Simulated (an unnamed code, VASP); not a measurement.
# Te2Pd (Merenskyite): VASP beside the unnamed code

Wanted: the spread between two codes on one cell, functional and k mesh. The cell is taken from a series of VASP runs on this material, whose earlier steps may have relaxed, scaled or displaced it; both programs get it as it stands.

Main program and level: unnamed code; plane waves, with VASP 6.6.1 beside it; zone-centre phonons at PBE.

**1. Starting point**

Symmetry: P-3m1, No. 164, trigonal system. Conventional cell: a = 4.097 Å, b = 4.097 Å, c = 5.222 Å, α = 90.00°, β = 90.00°, γ = 120.00°. Nearest to Te lie 3 Pd at 2.73 Å. Nearest to Pd lie 6 Te at 2.73 Å. Farther neighbours and most contacts between anions are not listed.

As a file:

```cif
data_structure
_symmetry_space_group_name_H-M 'P 1'
_symmetry_Int_Tables_number 1
_cell_length_a 4.0970
_cell_length_b 4.0970
_cell_length_c 5.2219
_cell_angle_alpha 90.000
_cell_angle_beta 90.000
_cell_angle_gamma 120.000
_cell_volume 75.91
loop_
_atom_site_label
_atom_site_type_symbol
_atom_site_fract_x
_atom_site_fract_y
_atom_site_fract_z
_atom_site_occupancy
Te1 Te 0.66667 0.33333 0.73785 1
Te2 Te 0.33333 0.66667 0.26215 1
Pd3 Pd 0.00000 0.00000 0.00000 1
```

**2. The unnamed code: zone-centre phonons, PBE**

The unnamed code runs on its default PAW (the set named soft_2) files.

Second derivatives magnify differences that forces hide, and they need a tight electronic threshold.

Input file input.yaml:

```yaml
crystal:
  lattice:
    - [4.0970306049, 0.0, 0.0]
    - [-2.0485153025, 3.548132584, 0.0]
    - [0.0, 0.0, 5.2219476182]
  atoms:
    - { symbol: Te, position: [0.6666666667, 0.3333333333, 0.737853548] }
    - { symbol: Te, position: [0.3333333333, 0.6666666667, 0.262146452] }
    - { symbol: Pd, position: [0.0, 0.0, 0.0] }
hamiltonian:
  xc: pbe
  pseudopotentials: { kind: paw }
kpoints:
  mp_grid: { grid: [10, 10, 8] }
scf:
  occupations: { method: methfessel_paxton, width: 0.15 }
phonons:
  method: dfpt
  qpoints: [[0, 0, 0]]
```

The run is started by

```bash
> dft run input.yaml --threads 4 --pin off --max-ram 9216MiB --backend cpu --events-out ev --progress --plain --runs-dir out
```

Numbers of over 12 decimals in the logs are rounded to 6 here.

The log of the run:

```text
Engine: dft, aarch64-unknown-linux-gnu
Pseudopotentials: kind: paw
Pseudopotential: Te, paw, valence charge 16, recommended cutoff 420 eV (normal), Te.paw
Pseudopotential: Pd, paw, valence charge 18, recommended cutoff 420 eV (normal), Pd.paw
Functional definition: PBE
  parameter kappa = 0.804
  parameter beta = 0.066725
  exchange = pbe_x(kappa = kappa, mu = beta*pi^2/3)
  correlation = pbe_c(beta = beta)
Crystal: 3 atoms, lattice volume = 75.910 Å³
Basis set: ecut = 420 eV, 1433 PW (Γ), exchange–correlation on 60×60×72 points (8 copies of the dense FFT grid, shifted against one another)
Bands: 30, of which v1, the nominal top of the filled ones, is band 25 counted from 1 (24 counted from 0)
Symmetry: 12 space group operations
k-points: 227 of 800 (irreducible under 2 space group operations, time reversal used)
Non-local potential: Te, projectors of the file, l = 0: 2, l = 1: 2, l = 2: 2, l = 3: 2
Non-local potential: Pd, projectors of the file, l = 0: 2, l = 1: 2, l = 2: 2, l = 3: 1
PAW form: soft (Blöchl's): semilocal exchange-correlation on the pseudo side does not see the compensation charge
PAW one-centre angular grid: Te, 590 points (default); XC on 64 Gauss nodes
PAW one-centre angular grid: Pd, 590 points (default); XC on 64 Gauss nodes
Initial density: superposition of atomic densities (neutral atoms: chi_scale 0, normalization atom), corrected by the library's trained network
Initial wavefunctions: pseudopotential atomic-orbital guess
Functional: x = pbe(κ = 0.804, μ = 0.219515), c = pbe(β = 0.066725)
SCF iter   1: F=—  HF=-20933.750914 eV  |F-HF|=—  |Δ(HF+E_count)|=         —  Δρ=2.42e-3  dr2=7.20e-3  ethr=1.77e-3  ⟨swp⟩=6.0  Hψ=28933  notcnv=0
preconditioner: auto → LDOS  [metal: Δε(μ)=0.050 eV  Ē_g=8.604 eV  σ=0.150 eV  W_gap=0.28  n_scr=22 (ndim 8)  ℏωp=20.0 eV  f_vac=0.015  D(μ)=1.51/eV (n_scr^D=8)  β→1.0]
SCF iter   2: F=—  HF=-20933.751539 eV  |F-HF|=—  |Δ(HF+E_count)|=   6.25e-4  S|Δr|=    0.00e0  Δρ=1.08e-3  dr2=8.06e-4  ethr=1.44e-5  ⟨swp⟩=2.0  Hψ=11116  notcnv=0
SCF iter   3: F=—  HF=-20933.751472 eV  |F-HF|=—  |Δ(HF+E_count)|=   6.76e-5  S|Δr|=    0.00e0  Δρ=3.86e-4  dr2=1.05e-4  ethr=1.61e-6  ⟨swp⟩=2.0  Hψ=12139  notcnv=0
SCF iter   4: F=—  HF=-20933.751456 eV  |F-HF|=—  |Δ(HF+E_count)|=   1.58e-5  S|Δr|=    0.00e0  Δρ=5.01e-5  dr2=2.54e-6  ethr=2.10e-7  ⟨swp⟩=2.0  Hψ=8622  notcnv=0
SCF iter   5: F=—  HF=-20933.751457 eV  |F-HF|=—  |Δ(HF+E_count)|=   1.43e-6  S|Δr|=    0.00e0  Δρ=1.94e-5  dr2=3.23e-7  ethr=5.07e-9  ⟨swp⟩=2.0  Hψ=11819  notcnv=0
SCF iter   6: F=—  HF=-20933.751457 eV  |F-HF|=—  |Δ(HF+E_count)|=   2.16e-8  S|Δr|=    0.00e0  Δρ=4.01e-6  dr2=1.11e-8  ethr=6.45e-10  ⟨swp⟩=2.0  Hψ=11503  notcnv=0
SCF iter   7: F=—  HF=-20933.751457 eV  |F-HF|=—  |Δ(HF+E_count)|=   7.64e-9  S|Δr|=    0.00e0  Δρ=1.12e-6  dr2=6.53e-10  ethr=2.21e-11  ⟨swp⟩=2.0  Hψ=9468  notcnv=0
SCF iter   8: F=—  HF=-20933.751457 eV  |F-HF|=—  |Δ(HF+E_count)|=  7.68e-10  S|Δr|=    0.00e0  Δρ=2.61e-7  dr2=5.06e-11  ethr=1.31e-12  ⟨swp⟩=2.0  Hψ=11526  notcnv=0
SCF iter   9: F=-20933.751457 eV  HF=-20933.751457 eV  |F-HF|=7.28e-12  |Δ(HF+E_count)|=  3.27e-11  S|Δr|=    0.00e0  Δρ=4.73e-8  dr2=1.17e-12  ethr=1.00e-12  ⟨swp⟩=7.8  Hψ=31943  notcnv=0
SCF 1 converged in 9 iterations: F = -20933.751457 eV  dr2 = 1.17e-12
  greatest PAW one-centre occupation: 0.999 electrons in one spin orbital (limit 2), on the Pd atom at site 2 (counted from 0), in its partial waves of l = 0
DFPT response loops at Γ: preconditioner auto → Kerker (q_TF=auto, 2.545 Å⁻¹) (partly filled bands, converged f_vac=0.012); β = 1.00, the filter's whole step (`scf.mixing.beta` (0.50) is not read by the response loops under this deck's `scf.mixing.preconditioner`; to damp them name `kerker` or `kerker_dos`, under which they read `scf.mixing.beta`, and type it under 1.00, their step now; both keys bind the ground state too); Broyden in place of MSR1
SCF converged after 9 iterations
Stability not checked: this state was not tested for a lower state beside it, because cold or Methfessel-Paxton smearing, or corrected tetrahedra, fill the levels in a way that the test cannot read (fill_not_monotonic; see scf.lower_state_search)
Free energy (F): -20933.751457 eV
Harris-Foulkes:  -20933.751457 eV  (|F-HF|=7.28e-12)
Internal energy: -20933.750874 eV  (E = F + TS)
E sigma→0 (E₀):  -20933.751311 eV
Entropy (-TS):   -0.000583 eV (-0.194 meV/atom)
Fermi energy:    12.132433 eV
--- Per-component energies (eV) ---
  E_band       = -715.831131
  E_kinetic    = 874.360001
  E_local      = -4879.963809  (includes V_loc(G=0)·N_el)
  E_nonlocal   = -404.073698
  E_hartree    = 2601.730310
  E_xc         = -417.439578
  E_vxc        = -420.212884  (∫ρ·V_xc dr)
  E_paw        = -13074.935095  (= ΣΔE_a)
  E_vpaw       = -1089.401250  (= ΣTr[D̂ρ^β])
  E_aug_tail   = -0.000145  (compensation charges beyond the density's cutoff)
  E_ewald      = -5633.428861
  E_smearing   = -0.000583  (= −TS)
  E_closure    = 0.000000  (closes the sum)
  Σ components = -20933.751457   (vs F -20933.751457, Δ=0.00e0)
--- Band table (eV; the first three rows and the last of 227) ---
  k-point 0: bands = [... 21 lower, 9.9237, 12.0822, 12.0822, 12.8421, 12.8421, 13.9256, 15.3213, 17.1122, ... 1 higher]
  k-point 1: bands = [... 21 lower, 9.9391, 11.8976, 11.8976, 13.0659, 13.0659, 13.5327, 15.4545, 17.3884, ... 1 higher]
  k-point 2: bands = [... 21 lower, 9.9939, 11.6073, 11.6073, 12.6710, 13.4630, 13.4630, 15.8582, 17.8884, ... 1 higher]
  k-point 226: bands = [... 21 lower, 9.1987, 9.5464, 10.1335, 10.8673, 12.5498, 13.0804, 16.6581, 17.7605, ... 1 higher]
--- Phonons (Γ-DFPT): 4 representative perturbations + reference, on 227 of 800 k-points (Σ response iterations 12) ---
  k mesh reduced under 2 symmetry operations, with k and −k counted as one. Each operation leaves every solved perturbation unchanged. A smaller set is not used because it would not reduce the number of displacements times k-points to solve
  ASR residual: 1.618e-4 → 0.000e0 eV/Å²; symmetrization residual: 3.579e-5 eV/Å²
  ASR residual per site (eV/Å²): 1.62e-4 1.62e-4 6.15e-5
  Γ frequencies (cm⁻¹): 0.00 0.00 0.00 63.83 63.83 121.57 165.59 174.81 174.81
  non-analytic LO–TO correction: not included (Born effective charges unavailable; polar crystals: no LO–TO splitting at Γ)
--- Phonons (arbitrary-q DFPT): 1 explicit q-point ---
  q = [0, 0, 0] (of the zone-centre solve; hermiticity 8.12e-6, symmetrization 2.12e-6): -0.00 -0.00 0.00 63.83 63.83 121.57 165.59 174.81 174.81
  sum rule: each row above includes the acoustic sum rule's correction from the zone centre's row sums; it moved no ω² by more than (0.59 cm⁻¹)²
```

It took 52 s on 4 threads of Arm Neoverse V2, shared host; peak memory 1.8 GiB; 3.2 min of CPU time.

(Part 1 of 2 ends here.)

[Lines on the potential files, build, host, timing and source positions are cut from VASP's logs without a mark.]

[Logs are printed without paths, hosts, clocks, repeated set-up lines and the standing remarks that a program may print on its own settings, such as how far it seeks lower states.]

[Hosts, paths, dates, database ids (printed as entryN), source tags and the programs' standing remarks are cut or masked in the printed files.]
